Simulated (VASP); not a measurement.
# ZrZnF6 (P1) in VASP: notebook, part 2 of 2

VASP 6.6.1. Earlier steps stand in the parts before.

**3. Single point, PBEsol**

The input, INCAR:

```
SYSTEM = ZrZnF6
PREC = Accurate
ENCUT = 520
EDIFF = 1E-6
ISMEAR = -1
SIGMA = 0.1034
LREAL = Auto
LASPH = .TRUE.
NELM = 80
ALGO = Normal
ISIF = 2
LWAVE = .FALSE.
LCHARG = .FALSE.
GGA = PS
NBANDS = 80
```

The input, KPOINTS:

```
Automatic mesh
0
Gamma
  2 2 1
  0.5 0.5 0
```

The input, POSCAR:

```
ZrZnF6
1.0
    4.0819139707      0.0000000000     -4.0819139707
   -4.0819139707      0.0000000000     -4.0819139707
    0.0000000000      8.1638279415      0.0000000000
Zr Zn F
2 2 12
Direct
    0.5594637752      0.4682969837      0.4906587974
   -0.0118283973      0.0315184252     -0.0071056128
    0.4569231526      0.5209448350     -0.0117250144
    0.0273468527     -0.0820728958      0.5223081660
    0.2864376879      0.8860936379     -0.0228504326
    0.7664650756      0.0893858868      0.4893538948
    0.7014219360      0.2345051872      0.0067960766
    0.3023062242      0.6948737823      0.4643767638
    0.4175318275      0.4792087766      0.7413475692
    0.0038097324      0.0089482533      0.2288149644
    0.6368788070      0.5269666425      0.2681951427
    0.0140659505     -0.0114728043      0.7424638348
    0.7513951842      0.7669364231     -0.0253192499
    0.3496313274      0.2082378527      0.4953491216
    0.1957785014      0.3277935325      0.0351834951
    0.8072819573      0.6501066703      0.6071260976
```

Potentials or basis: VASP PAW PBE potentials, release 64 (Zr_sv, Zn, F).

On the command line:

```bash
cat potpaw_PBE.64/Zr_sv/POTCAR potpaw_PBE.64/Zn/POTCAR potpaw_PBE.64/F/POTCAR > POTCAR
mpirun -np 1 vasp_std > vasp.out
```

OUTCAR:

```text
SYSTEM = ZrZnF6
   PREC = Accurate
   ENCUT = 520
   EDIFF = 1E-6
   ISMEAR = -1
   LREAL = Auto
   LASPH = .TRUE.
   NELM = 80
   ISIF = 2
   GGA = PS

 ion  position               nearest neighbor table
   1  0.559  0.468  0.491-  11 1.90  14 1.93   8 1.99  16 2.01   9 2.21   6 2.49
   2  0.988  0.032  0.993-   5 1.92  10 1.93   7 2.03  13 2.06  12 2.06  15 2.12
   3  0.457  0.521  0.988-  15 1.91   9 2.04   7 2.18  13 2.22   5 2.33
   4  0.027  0.918  0.522-   6 1.82  12 1.84   8 2.10  16 2.12  10 2.46
   5  0.286  0.886  0.977-   2 1.92   3 2.33
   6  0.766  0.089  0.489-   4 1.82   1 2.49
   7  0.701  0.235  0.007-   2 2.03   3 2.18
   8  0.302  0.695  0.464-   1 1.99   4 2.10
   9  0.418  0.479  0.741-   3 2.04   1 2.21
  10  0.004  0.009  0.229-   2 1.93   4 2.46
  11  0.637  0.527  0.268-   1 1.90
  12  0.014  0.989  0.742-   4 1.84   2 2.06
  13  0.751  0.767  0.975-   2 2.06   3 2.22
  14  0.350  0.208  0.495-   1 1.93
  15  0.196  0.328  0.035-   3 1.91   2 2.12
  16  0.807  0.650  0.607-   1 2.01   4 2.12

  LATTYP: Found a simple tetragonal cell.
 ALAT       =     5.7726980978
 C/A-ratio  =     1.4142135624

  Lattice vectors:
[... 271 lines left out ...]

 k-point     2 :      -0.2500    0.2500    0.0000
  band No.  band energies     occupation
      1     -49.7824      2.00000
      2     -49.3228      2.00000
      3     -28.5642      2.00000
      4     -28.4349      2.00000
      5     -28.2201      2.00000
      6     -28.1557      2.00000
[... 70 lines left out ...]
     77       6.5059      0.00000
     78       6.8079      0.00000
 [bands above 78 left out]

------------------------ aborting loop because EDIFF is reached ----------------------------------------

  FORCE on cell =-STRESS in cart. coord.  units (eV):
  Direction    XX          YY          ZZ          XY          YZ          ZX
  --------------------------------------------------------------------------------------
  -------------------------------------------------------------------------------------
  Total       -4.5582982     -0.2659714     -7.7357692      0.9712063      0.3254773     -1.8926519
  in kB      -26.8448996     -1.5663687    -45.5577801      5.7196641      1.9168129    -11.1462758
  external PRESSURE =     -24.6563495 kB  Pullay stress =       0.0000000 kB

 VOLUME and BASIS-vectors are now :
 -----------------------------------------------------------------------------
  energy-cutoff  :      520.00
  volume of cell :      272.05
      direct lattice vectors                 reciprocal lattice vectors
     4.081913971  0.000000000 -4.081913971     0.122491558  0.000000000 -0.122491558
    -4.081913971  0.000000000 -4.081913971    -0.122491558  0.000000000 -0.122491558
     0.000000000  8.163827941  0.000000000     0.000000000  0.122491558  0.000000000

 POSITION                                       TOTAL-FORCE (eV/Angst)
 -----------------------------------------------------------------------------------
      0.37213      4.00565     -4.19523         0.531431      2.519689      1.134635
      3.90498      8.10582     -4.16229        -1.511032     -0.081448      0.916501
     -0.26133      8.06811     -3.99157         0.613103     -0.953210     -1.112904
     -3.63527      4.26403     -3.85853         1.171931     -1.246803     -0.431043
     -2.44774      7.97728     -4.78617         2.202941      0.231190      0.228099
      2.76378      3.99500     -3.49351        -2.051592     -0.266746     -0.683772
[... 8 lines left out ...]
     -0.53887      0.28723     -2.13718        -0.332525     -0.148252     -0.025933
      0.64158      4.95647     -5.94893         0.505364     -0.770606      0.394634
 -----------------------------------------------------------------------------------
    total drift:                                0.000170      0.006694     -0.006350

  FREE ENERGIE OF THE ION-ELECTRON SYSTEM (eV)
  ---------------------------------------------------
  free  energy   TOTEN  =       -92.8947626645 eV

  energy  without entropy=      -92.8947626643  energy(sigma->0) =      -92.89476266
```

OSZICAR:

```text
N       E                     dE             d eps       ncg     rms          rms(c)
DAV:   1     0.176134347282E+04    0.17613E+04   -0.66059E+04   320   0.176E+03
DAV:   2     0.133005491506E+03   -0.16283E+04   -0.15566E+04   368   0.491E+02
DAV:   3    -0.928109558609E+02   -0.22582E+03   -0.22294E+03   352   0.202E+02
DAV:   4    -0.105026752558E+03   -0.12216E+02   -0.12131E+02   432   0.455E+01
DAV:   5    -0.105705295256E+03   -0.67854E+00   -0.67761E+00   520   0.877E+00    0.431E+01
DAV:   6    -0.927826658077E+02    0.12923E+02   -0.43589E+01   472   0.502E+01    0.194E+01
DAV:   7    -0.929903851506E+02   -0.20772E+00   -0.86499E+00   416   0.134E+01    0.104E+01
DAV:   8    -0.929763769537E+02    0.14008E-01   -0.23617E+00   464   0.162E+01    0.262E+00
DAV:   9    -0.928835713365E+02    0.92806E-01   -0.50615E-01   512   0.142E+01    0.793E-01
DAV:  10    -0.928916595797E+02   -0.80882E-02   -0.12034E-01   464   0.238E+00    0.582E-01
DAV:  11    -0.928944686046E+02   -0.28090E-02   -0.26230E-02   400   0.958E-01    0.170E-01
DAV:  12    -0.928945109027E+02   -0.42298E-04   -0.22576E-03   464   0.400E-01    0.501E-02
DAV:  13    -0.928946469685E+02   -0.13607E-03   -0.41859E-04   440   0.242E-01    0.349E-02
DAV:  14    -0.928947666567E+02   -0.11969E-03   -0.27976E-04   456   0.286E-01    0.329E-02
DAV:  15    -0.928947606483E+02    0.60084E-05   -0.85795E-05   472   0.151E-01    0.169E-02
DAV:  16    -0.928947613097E+02   -0.66135E-06   -0.49040E-05   448   0.543E-02    0.527E-03
DAV:  17    -0.928947625232E+02   -0.12136E-05   -0.72864E-06   344   0.140E-02    0.543E-03
DAV:  18    -0.928947626645E+02   -0.14124E-06   -0.63582E-07   224   0.114E-02
   1 F= -.92894763E+02 E0= -.92894763E+02  d E =-.198313E-09
```

Run time: 3.7 min. Hardware: 1 thread of Intel Xeon 8259CL, shared host; peak memory 0.38 GiB.

What came out:

* Free energy: -92.8948 eV
* Pressure: -2.5 GPa
* Largest force: 2.814 eV/Å
* Band gap on the k mesh: 5.24 eV

Forces on the atoms (eV/Å):
```
Zr   0.531  2.520  1.135
Zr  -1.511 -0.081  0.917
Zn   0.613 -0.953 -1.113
Zn   1.172 -1.247 -0.431
F    2.203  0.231  0.228
F   -2.052 -0.267 -0.684
F   -0.650 -0.353 -0.442
F   -0.889 -0.022  0.016
F    0.319  0.136 -0.587
F    0.532  0.688  0.328
F   -0.111 -1.087 -0.058
F   -0.282  1.451 -0.678
F    0.220  0.242  0.177
F   -0.270 -0.338  0.824
F   -0.333 -0.148 -0.026
F    0.505 -0.771  0.395
```

Caveat: the k points lie up to 0.77 Å⁻¹ apart; the atoms stand as in a frame of molecular dynamics; the PAW data sets were made with another functional, which shifts forces and pressure a little; a shifted mesh leaves out Γ, where band edges can lie.

**4. Single point, PBEsol**

The input, INCAR:

```
SYSTEM = ZrZnF6
ALGO     = Normal         ! electronic algorithm
EDIFF    = 1E-7           ! SCF threshold, eV
ENCUT    = 520            ! plane-wave cutoff, eV
GGA      = PS             ! functional
ISIF     = 2              ! what is computed and relaxed
ISMEAR   = -1             ! smearing method
LASPH    = .True.         ! aspherical terms in the spheres
LCHARG   = .False.        ! write CHGCAR
LREAL    = Auto         
LWAVE    = .False.        ! write WAVECAR
NBANDS   = 80             ! bands
NELM     = 60             ! most SCF steps
PREC     = Accurate       ! precision mode
SIGMA    = 0.1034         ! smearing width, eV
```

KPOINTS is that of step 3.

The input, POSCAR:

```
ZrZnF6
1.0
    4.0819139707      0.0000000000     -4.0819139707
   -4.0819139707      0.0000000000     -4.0819139707
    0.0000000000      8.1638279415      0.0000000000
Zr Zn F
2 2 12
Direct
    0.5617374635      0.4258666431      0.5161163403
   -0.0267401520      0.0168379345      0.0308210807
    0.4798416905      0.4939064161     -0.0207738332
    0.0518378147     -0.0620104936      0.5232477988
    0.2499785658      0.8249463424      0.0331307815
    0.7742655829      0.1390010922      0.5033626418
    0.7400024894      0.2686005898      0.0032004594
    0.3486609493      0.7459966138      0.5073363904
    0.4086222816      0.5075148606      0.7517282388
    0.0065732645     -0.1440467644      0.2488562981
    0.5752176594      0.4623230704      0.2965226628
    0.0454722959      0.0258150958      0.7771186563
    0.7105110546      0.7653174522     -0.0261071156
    0.3073924411      0.2060069139      0.4935061137
    0.1715467315      0.3120986893     -0.0091311332
    0.8622058243      0.5874178185      0.5628954986
```

On the command line:

```bash
cat potpaw_PBE.64/Zr_sv/POTCAR potpaw_PBE.64/Zn/POTCAR potpaw_PBE.64/F/POTCAR > POTCAR
mpirun -np 1 vasp_std > vasp.out
```

It took 3.7 min on 1 thread of Intel Xeon 8259CL, shared host; peak memory 0.37 GiB.

The run converged. Its results:

```
Free energy            : -92.9766 eV
Pressure               : -3.3 GPa
Largest force          : 4.326 eV/Å
Band gap on the k mesh : 5.30 eV
```

Forces in eV/Å, atoms in the order of the input:
```
Zr  -1.473  4.014 -0.663
Zr   1.452 -1.909  0.666
Zn  -0.829  0.136 -0.288
Zn   0.988  0.380 -0.024
F    1.362 -0.955 -0.355
F    0.156  0.072  0.008
F   -1.056  0.240  0.526
F    0.290 -0.346  0.416
F    1.072 -0.577 -0.196
F   -1.601  1.095 -0.149
F   -0.345 -3.866 -0.407
F    0.006  0.156  0.857
F    0.121  0.435 -0.901
F   -0.224 -0.061  1.314
F    0.585  1.212 -0.329
F   -0.504 -0.026 -0.477
```

Stress tensor (GPa, compression positive):
```
-5.04  0.23 -0.86
 0.23  0.40  0.42
-0.86  0.42 -5.23
```

Levels at points of the mesh, in eV from the valence-band top:
| k point | band 63 | band 64 | band 65 | band 66 | band 67 | band 68 | band 69 | band 70 |
| --- | --- | --- | --- | --- | --- | --- | --- | --- |
| (0.25, 0.25, 0.00) | -0.51 | -0.40 | -0.16 | 0.00 | 5.30 | 5.47 | 5.65 | 5.91 |

Caveat: the k points lie up to 0.77 Å⁻¹ apart; the atoms stand as in a frame of molecular dynamics; the PAW data sets were made with another functional, which shifts forces and pressure a little; a shifted mesh leaves out Γ, where band edges can lie. A k mesh can miss the band edges.

**5. Summary**

```tsv
cell	gap on the mesh (eV)	pressure (GPa)	largest force (eV/Å)
as given, atomic positions A	5.28	-3.2	3.17
as given, atomic positions B	5.24	-2.5	2.81
as given, atomic positions C	5.30	-3.3	4.33
```

Alike in all rows: task single point; level PBEsol; potentials or basis VASP PAW PBE potentials, release 64 (Zr_sv, Zn, F); no spin polarisation; k mesh 2 × 2 × 1, shifted; cutoff (eV) 520; smearing fermi-dirac 0.1034 eV.

Caveats: all runs use coarse meshes; the atoms stand as in a frame of molecular dynamics; the PAW data sets were made with another functional, which shifts forces and pressure a little; a shifted mesh leaves out Γ, where band edges can lie.

Absolute energies hang on the potentials; compare differences alone.
